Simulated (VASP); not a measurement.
# BW2 (P1) in VASP: a series of runs

Runs on BW2. Level: r2SCAN. Tasks: single point.

Program: VASP 6.6.1. These are calculated values, not measurements. Logs are shortened: lines on timing, memory, paths and dates and some standing lists are left out, and cuts for length are marked.

## (1) The cell of the first run

The typed cell holds 12 atoms: a = 5.567 Å, b = 5.567 Å, c = 4.766 Å, α = 90.00°, β = 90.00°, γ = 90.00°.

## (2) Single point, r2SCAN

POSCAR

```
BW2
1.0
    5.5671680000      0.0000000000      0.0000000000
    0.0000000000      5.5671680000      0.0000000000
    0.0000000000      0.0000000000      4.7658790000
B W
4 8
Direct
    0.0095919505     -0.0066101831      0.2142102223
    0.0318833561     -0.0083884661      0.8206670795
    0.5139956258      0.5061639958      0.7759324146
    0.4924227183      0.5222763172      0.2706531156
    0.3361852921      0.1637098072      0.5039364197
    0.8436785094      0.3362751043      0.5111963606
    0.1817979986      0.3429930622      0.0044482875
    0.6782622691      0.1842229299      0.0100296294
    0.8349487567      0.6705923011      0.0185275371
    0.3349997701      0.8268117650     -0.0011540369
    0.6863094485      0.8426007622      0.5055310888
    0.1652006909      0.6769150850      0.4926478410
```

INCAR.step1

```
SYSTEM = BW2
  PREC = Accurate
  ENCUT = 520
  ISMEAR = -1
  SIGMA = 0.3
  LREAL = .False.
  LASPH = .True.
  NELM = 100
  NBANDS = 74
  GGA = PE
  ALGO = Normal
  EDIFF = 1E-4
  LWAVE = .True.
  LCHARG = .False.
```

INCAR.step2

```
SYSTEM = BW2
  PREC = Accurate
  ENCUT = 520
  EDIFF = 1E-7
  ISMEAR = -1
  SIGMA = 0.3
  LREAL = .False.
  LASPH = .True.
  NELM = 100
  ALGO = Normal
  ISIF = 2
  LWAVE = .False.
  LCHARG = .False.
  METAGGA = R2SCAN
  LMIXTAU = .True.
  NBANDS = 74
  ISTART = 1
```

KPOINTS

```
Automatic mesh
0
Gamma
  2 2 2
  0 0 0
```

Potentials or basis: VASP PAW PBE potentials, release 64 (B, W_sv).

Started as:

```
> cat potpaw_PBE.64/B/POTCAR potpaw_PBE.64/W_sv/POTCAR > POTCAR
> cp INCAR.step1 INCAR
> mpirun -np 1 vasp_std > vasp.out
> cp INCAR.step2 INCAR
> mpirun -np 1 vasp_std > vasp.out
```

OUTCAR:

```text
SYSTEM = BW2
   PREC = Accurate
   ENCUT = 520
   EDIFF = 1E-7
   ISMEAR = -1
   LREAL = .False.
   LASPH = .True.
   NELM = 100
   ISIF = 2
   METAGGA = R2SCAN
   ISTART = 1

 ion  position               nearest neighbor table
   1  0.010  0.993  0.214-   2 1.88   9 2.25  10 2.28   8 2.34  12 2.37   7 2.39  11 2.42   5 2.47
                             6 2.55
   2  0.032  0.992  0.821-   1 1.88  10 2.10   9 2.30   7 2.30   8 2.42  12 2.46   5 2.46  11 2.58
                             6 2.64
   3  0.514  0.506  0.776-   8 2.30  10 2.30   9 2.32   7 2.33   6 2.42  11 2.47   5 2.51  12 2.55
[... 5 lines left out ...]
   6  0.844  0.336  0.511-   3 2.42   4 2.49   1 2.55  12 2.61   2 2.64   8 2.69   8 2.70  11 2.88
                             5 2.91  11 2.95   5 2.98   9 3.00   7 3.01   9 3.05   7 3.06
   7  0.182  0.343  0.004-   2 2.30   3 2.33   4 2.37   1 2.39   9 2.66   5 2.72   5 2.72  10 2.83
                             8 2.90   8 2.94  12 2.98  10 3.00   6 3.01   6 3.06  12 3.07
   8  0.678  0.184  0.010-   3 2.30   1 2.34   2 2.42   4 2.48   6 2.69   6 2.70  10 2.76   9 2.85
                             7 2.90   7 2.94   9 2.99   5 3.03  11 3.03  11 3.07   5 3.08
   9  0.835  0.671  0.019-   1 2.25   2 2.30   3 2.32   4 2.40  11 2.64   7 2.66  11 2.75   8 2.85
                            12 2.91  10 2.92  10 2.92   8 2.99   6 3.00   6 3.05  12 3.11
  10  0.335  0.827  0.999-   2 2.10   1 2.28   3 2.30   4 2.31  12 2.67  12 2.72   8 2.76   7 2.83
                             9 2.92   9 2.92   7 3.00   5 3.01   5 3.05  11 3.06  11 3.11
  11  0.686  0.843  0.506-   4 2.37   1 2.42   3 2.47   2 2.58   9 2.64   5 2.64   9 2.75  12 2.82
                             6 2.88   6 2.95   8 3.03  12 3.04  10 3.06   8 3.07  10 3.11
  12  0.165  0.677  0.493-   4 2.28   1 2.37   2 2.46   3 2.55   6 2.61  10 2.67  10 2.72  11 2.82
                             5 2.87   9 2.91   7 2.98   5 3.01  11 3.04   7 3.07   9 3.11

  LATTYP: Found a simple tetragonal cell.
 ALAT       =     5.5671680000
 C/A-ratio  =     0.8560688307

  Lattice vectors:

 A1 = (   5.5671680000,   0.0000000000,   0.0000000000)
 A2 = (   0.0000000000,   5.5671680000,   0.0000000000)
 A3 = (   0.0000000000,   0.0000000000,   4.7658790000)

Analysis of symmetry for initial positions (statically):
=====================================================================
 Subroutine PRICEL returns:
 Original cell was already a primitive cell.

 Routine SETGRP: Setting up the symmetry group for a
 simple tetragonal supercell.

 Subroutine GETGRP returns: Found  1 space group operations
 (whereof  1 operations were pure point group operations)
 out of a pool of 16 trial point group operations.

The static configuration has the point symmetry C_1 .

Analysis of symmetry for dynamics (positions and initial velocities):
=====================================================================
 Subroutine PRICEL returns:
 Original cell was already a primitive cell.

 Routine SETGRP: Setting up the symmetry group for a
 simple tetragonal supercell.

 Subroutine GETGRP returns: Found  1 space group operations
 (whereof  1 operations were pure point group operations)
 out of a pool of 16 trial point group operations.

The dynamic configuration has the point symmetry C_1 .

 Subroutine INISYM returns: Found  1 space group operations
 (whereof  1 operations are pure point group operations),
 and found     1 'primitive' translations

----------------------------------------------------------------------------------------

                                     Primitive cell

  volume of cell :     147.7106

  direct lattice vectors                    reciprocal lattice vectors
     5.567168000  0.000000000  0.000000000     0.179624542  0.000000000  0.000000000
     0.000000000  5.567168000  0.000000000     0.000000000  0.179624542  0.000000000
     0.000000000  0.000000000  4.765879000     0.000000000  0.000000000  0.209824882

  length of vectors
     5.567168000  5.567168000  4.765879000     0.179624542  0.179624542  0.209824882

  position of ions in fractional coordinates (direct lattice)
     0.009591951  0.993389817  0.214210222
     0.031883356  0.991611534  0.820667079
     0.513995626  0.506163996  0.775932415
     0.492422718  0.522276317  0.270653116
     0.336185292  0.163709807  0.503936420
     0.843678509  0.336275104  0.511196361
[... 30 lines left out ...]
 Generating k-lattice:

  Cartesian coordinates                     Fractional coordinates (reciprocal lattice)
     0.089812271  0.000000000  0.000000000     0.500000000  0.000000000  0.000000000
     0.000000000  0.089812271  0.000000000     0.000000000  0.500000000  0.000000000
     0.000000000  0.000000000  0.104912441     0.000000000  0.000000000  0.500000000

  Length of vectors
     0.089812271  0.089812271  0.104912441

  Shift w.r.t. Gamma in fractional coordinates (k-lattice)
     0.000000000  0.000000000  0.000000000

 Subroutine IBZKPT returns following result:
 ===========================================

 Found      8 irreducible k-points:

 Following reciprocal coordinates:
            Coordinates               Weight
  0.000000  0.000000  0.000000      1.000000
  0.500000  0.000000  0.000000      1.000000
  0.000000  0.500000  0.000000      1.000000
  0.500000  0.500000  0.000000      1.000000
  0.000000  0.000000  0.500000      1.000000
  0.500000  0.000000  0.500000      1.000000
  0.000000  0.500000  0.500000      1.000000
  0.500000  0.500000  0.500000      1.000000
   k-points           NKPTS =      8   k-points in BZ     NKDIM =      8   number of bands    NBANDS=     74
   number of dos      NEDOS =    301   number of ions     NIONS =     12
   total plane-waves  NPLWV =  63504
   dimension x,y,z NGX =    42 NGY =   42 NGZ =   36
   dimension x,y,z NGXF=    84 NGYF=   84 NGZF=   72
   ions per type =               4   8
   NGX,Y,Z   is equivalent  to a cutoff of  12.54, 12.54, 12.56 a.u.
   NGXF,Y,Z  is equivalent  to a cutoff of  25.08, 25.08, 25.12 a.u.
 SYSTEM =  BW2
   PREC   = accura    normal or accurate (medium, high low for compatibility)
   ISTART =      1    job   : 0-new  1-cont  2-samecut
   ICHARG =      0    charge: 1-file 2-atom 10-const
   ISPIN  =      1    spin polarized calculation?
   LNONCOLLINEAR =      F non collinear calculations
   LSORBIT =      F    spin-orbit coupling
   LASPH  =      T    aspherical Exc in radial PAW
   ENCUT  =  520.0 eV  38.22 Ry    6.18 a.u.  10.35 10.35  8.86*2*pi/ulx,y,z
   NELM   =    100;   NELMIN=  2; NELMDL=  0     # of ELM steps
   EDIFF  = 0.1E-06   stopping-criterion for ELM
   LREAL  =      F    real-space projection
   EDIFFG = 0.1E-05   stopping-criterion for IOM
   NSW    =      0    number of steps for IOM
   IBRION =     -1    ionic relax: 0-MD 1-quasi-New 2-CG
   NFREE  =      0    steps in history (QN), initial steepest desc. (CG)
   ISIF   =      2    stress and relaxation
   ISYM   =      2    0-nonsym 1-usesym 2-fastsym
   POTIM  = 0.5000    time-step for ionic-motion
   TEBEG  =    0.0;   TEEND  =   0.0 temperature during run
   PSTRESS=    0.0 pullay stress
   NELECT =     124.0000    total number of electrons
   NUPDOWN=      -1.0000    fix difference up-down
   EMIN   =  10.00;   EMAX   =-10.00  energy-range for DOS
   EFERMI =   0.00;   METHOD = LEGACY
   ISMEAR =    -1;   SIGMA  =   0.30  broadening in eV -4-tet -1-fermi 0-gaus
   EFERMI_NEDOS =   21; number of points for ismear=-14 and -15
   IALGO  =     38    algorithm
   IMIX   =      4    mixing-type and parameters
     AMIX     =   0.40;   BMIX     =  1.00
     AMIX_MAG =   1.60;   BMIX_MAG =  1.00
  volume/ion in A,a.u.               =      12.31        83.07
  Fermi-wavevector in a.u.,A,eV,Ry     =   1.544347  2.918392 32.449991  2.385007
  Thomas-Fermi vector in A             =   2.649881
   LORBIT       =      0    0 simple, 1 ext, 2 COOP (PROOUT), +10 PAW based schemes
   METAGGA = R2SCAN    functional components
   LHFCALC =     F    Hartree Fock is set to
   AEXX    =    0.0000 exact exchange contribution
   IVDW    =     0    specifies the selected vdW correction
   LEPSILON=     F    determine dielectric tensor
   LRPA    =     F    only Hartree local field effects (RPA)
 non-spin polarized calculation
  energy-cutoff  :      520.00
  volume of cell :      147.71
 maximum number of plane-waves:      4013
 NGX is ok and might be reduce to    42
   NGX = 21   NGY = 21   NGZ = 17

 number of electron     124.0000000 magnetization

 Free energy of the ion-electron system (eV)
  ---------------------------------------------------
  ext. energy  EPLUGINS =         0.00000000
  ---------------------------------------------------
  free energy    TOTEN  =      -442.75012725 eV

  energy without entropy =     -440.70757771  energy(sigma->0) =     -441.72885248

 E-fermi :  11.2642     XC(G=0): -14.9169

 val. band max:       11.2536347548   @ k =   0.0000   0.0000   0.5000
 cond. band min:      11.3141903555   @ k =   0.0000   0.5000   0.5000
 fundamental gap:      0.0605556008
 Fermi energy:        11.2642363974

 k-point     1 :       0.0000    0.0000    0.0000
  band No.  band energies     occupation
      1     -64.8413      2.00000
      2     -64.7737      2.00000
      3     -64.7508      2.00000
      4     -64.7112      2.00000
      5     -64.6427      2.00000
      6     -64.6063      2.00000
[... 605 lines left out ...]
     73      15.0217      0.00001
     74      15.1188      0.00001

------------------------ aborting loop because EDIFF is reached ----------------------------------------

  FORCE on cell =-STRESS in cart. coord.  units (eV):
  Direction    XX          YY          ZZ          XY          YZ          ZX
  --------------------------------------------------------------------------------------
  -------------------------------------------------------------------------------------
  Total        5.5214702      4.5514422      2.3439562     -1.0668905     -0.0755222      0.8982554
  in kB       59.8899087     49.3682742     25.4242647    -11.5722758     -0.8191694      9.7431359
  external PRESSURE =      44.8941492 kB  Pullay stress =       0.0000000 kB

 VOLUME and BASIS-vectors are now :
 -----------------------------------------------------------------------------
  energy-cutoff  :      520.00
  volume of cell :      147.71
      direct lattice vectors                 reciprocal lattice vectors
     5.567168000  0.000000000  0.000000000     0.179624542  0.000000000  0.000000000
     0.000000000  5.567168000  0.000000000     0.000000000  0.179624542  0.000000000
     0.000000000  0.000000000  4.765879000     0.000000000  0.000000000  0.209824882

 POSITION                                       TOTAL-FORCE (eV/Angst)
 -----------------------------------------------------------------------------------
      0.05340      5.53037      1.02090         0.047567      1.195280      0.772336
      0.17750      5.52047      3.91120        -2.241196      1.124628     -1.640650
      2.86150      2.81790      3.69800        -0.367830     -0.021837     -1.147434
      2.74140      2.90760      1.28990         0.941296     -1.070037      0.229703
      1.87160      0.91140      2.40170        -0.496962      0.951533     -0.057440
      4.69690      1.87210      2.43630        -0.598160     -0.856470     -0.131686
      1.01210      1.90950      0.02120        -0.148597     -0.261645      0.113772
      3.77600      1.02560      0.04780        -0.200862     -0.714036      0.168468
      4.64830      3.73330      0.08830        -0.295463     -0.754260     -0.954888
      1.86500      4.60300      4.76038         2.388046      0.218378      0.564769
      3.82080      4.69090      2.40930         0.026709     -0.340065      0.729323
      0.91970      3.76850      2.34790         0.945454      0.528530      1.353727
 -----------------------------------------------------------------------------------
    total drift:                                0.000165     -0.000256      0.000064

  FREE ENERGIE OF THE ION-ELECTRON SYSTEM (eV)
  ---------------------------------------------------
  free  energy   TOTEN  =      -442.7501272462 eV

  energy  without entropy=     -440.7075777109  energy(sigma->0) =     -441.72885248
```

It took 9.6 min on 1 thread of Intel Xeon 8259CL, shared host; peak memory 0.29 GiB.

Results:

| Item | Value |
| --- | --- |
| Free energy | -442.7501 eV |
| Pressure | 4.5 GPa |
| Largest force | 2.997 eV/Å |
| Band gap on the k mesh | zero (bands 62 and 63 overlap by 0.27 eV) |

Forces in eV/Å, atoms in the order of the input:
```
B    0.048  1.195  0.772
B   -2.241  1.125 -1.641
B   -0.368 -0.022 -1.147
B    0.941 -1.070  0.230
W   -0.497  0.952 -0.057
W   -0.598 -0.856 -0.132
W   -0.149 -0.262  0.114
W   -0.201 -0.714  0.168
W   -0.295 -0.754 -0.955
W    2.388  0.218  0.565
W    0.027 -0.340  0.729
W    0.945  0.529  1.354
```

Stress tensor (GPa, compression positive):
```
 5.99 -1.16  0.97
-1.16  4.94 -0.08
 0.97 -0.08  2.54
```

Caveat: the k points lie up to 0.66 Å⁻¹ apart; so wide a smearing shifts energies and pressures; the PAW data sets were made with another functional, which shifts forces and pressure a little; spin-orbit coupling is left out, which moves the levels of the heavy elements.

## (3) Single point, r2SCAN

POSCAR

```
BW2
1.0
    5.5671680000      0.0000000000      0.0000000000
    0.0000000000      5.5671680000      0.0000000000
    0.0000000000      0.0000000000      4.7658790000
B W
4 8
Direct
    0.0579828020      0.0126096428      0.2277649097
    0.0449420603      0.0126096428      0.7214408926
    0.5537285744      0.5014039454      0.8157361947
    0.5155583593      0.5169594307      0.2858024721
    0.3624823249      0.1606202651      0.5317382166
    0.8950870532      0.3425260384      0.5413272137
    0.2204531999      0.3530161116      0.0607023384
    0.7061579604      0.1675717349      0.0455319994
    0.8929854461      0.6748673652      0.0200802412
    0.3427236254      0.8264884408      0.0478190907
    0.6865249980      0.8370503638      0.5234711162
    0.1616800499      0.7079362433      0.5353052396
```

INCAR.step1

```
PREC = Accurate
ENCUT = 520
ISMEAR = -1
SIGMA = 0.3
LREAL = F
LASPH = T
NELM = 60
NBANDS = 74
GGA = PE
ALGO = Normal
EDIFF = 1E-4
LWAVE = T
LCHARG = F
```

INCAR.step2

```
PREC = Accurate
ENCUT = 520
EDIFF = 1E-6
ISMEAR = -1
SIGMA = 0.3
LREAL = F
LASPH = T
NELM = 60
ALGO = Normal
ISIF = 2
LWAVE = F
LCHARG = F
METAGGA = R2SCAN
LMIXTAU = T
NBANDS = 74
ISTART = 1
```

KPOINTS

```
regular mesh
0
Gamma
  2 2 2
```

Potentials or basis: VASP PAW PBE potentials, release 64 (B, W_sv).

Started as:

```
> cat potpaw_PBE.64/B/POTCAR potpaw_PBE.64/W_sv/POTCAR > POTCAR
> cp INCAR.step1 INCAR
> mpirun -np 1 vasp_std > vasp.out
> cp INCAR.step2 INCAR
> mpirun -np 1 vasp_std > vasp.out
```

Run time: 8.8 min. Hardware: 1 thread of Intel Xeon 8259CL, shared host; peak memory 0.28 GiB.

Results (log left out):

| Property | Result |
| --- | --- |
| Free energy | -440.4749 eV |
| Pressure | 12.1 GPa |
| Largest force | 5.327 eV/Å |
| Band gap on the k mesh | zero (bands 62 and 63 overlap by 0.42 eV) |

Forces in eV/Å, atoms in the order of the input:
```
B   -2.695  1.001  1.516
B   -2.357  1.566  3.174
B   -0.393 -0.015 -0.873
B    1.920 -0.305  0.660
W    1.564  2.434  0.905
W   -3.196 -0.717 -0.975
W   -0.909 -1.307 -2.507
W    0.600  0.555 -0.611
W   -3.048  0.355  0.941
W    4.062  0.975 -2.076
W    0.600 -0.912  0.443
W    3.853 -3.630 -0.598
```

Stress tensor (GPa, compression positive):
```
14.41 -3.04 -0.59
-3.04 16.39 -0.36
-0.59 -0.36  5.56
```

Levels at points of the mesh, in eV from the Fermi level:
| k point | band 57 | band 58 | band 59 | band 60 | band 61 | band 62 | band 63 | band 64 | band 65 | band 66 |
| --- | --- | --- | --- | --- | --- | --- | --- | --- | --- | --- |
| (0.00, 0.00, 0.00) | -1.94 | -1.59 | -1.55 | -0.96 | -0.61 | -0.19 | 0.10 | 0.41 | 0.50 | 0.90 |
| (0.50, 0.00, 0.00) | -1.57 | -1.34 | -1.27 | -0.77 | -0.31 | -0.09 | -0.03 | 0.22 | 0.54 | 1.00 |
| (0.00, 0.50, 0.00) | -1.53 | -1.26 | -1.05 | -0.68 | -0.62 | -0.19 | -0.10 | 0.17 | 0.39 | 0.58 |
| (0.50, 0.50, 0.00) | -1.48 | -1.15 | -0.95 | -0.72 | -0.48 | 0.00 | 0.07 | 0.53 | 0.64 | 0.93 |
| (0.00, 0.00, 0.50) | -1.88 | -1.67 | -1.47 | -0.97 | -0.89 | -0.55 | -0.14 | 0.20 | 0.32 | 0.56 |
| (0.50, 0.00, 0.50) | -1.93 | -1.91 | -1.55 | -1.47 | -0.05 | 0.28 | 0.40 | 0.55 | 1.48 | 1.60 |
| (0.00, 0.50, 0.50) | -2.03 | -1.79 | -1.65 | -1.25 | -0.17 | 0.14 | 0.31 | 0.78 | 1.26 | 1.68 |
| (0.50, 0.50, 0.50) | -2.50 | -2.08 | -1.94 | -1.69 | 0.10 | 0.24 | 0.46 | 0.68 | 1.14 | 1.46 |

Caveat: the k points lie up to 0.66 Å⁻¹ apart; so wide a smearing shifts energies and pressures; the PAW data sets were made with another functional, which shifts forces and pressure a little; spin-orbit coupling is left out, which moves the levels of the heavy elements.

(Part 1 of 2 ends here.)
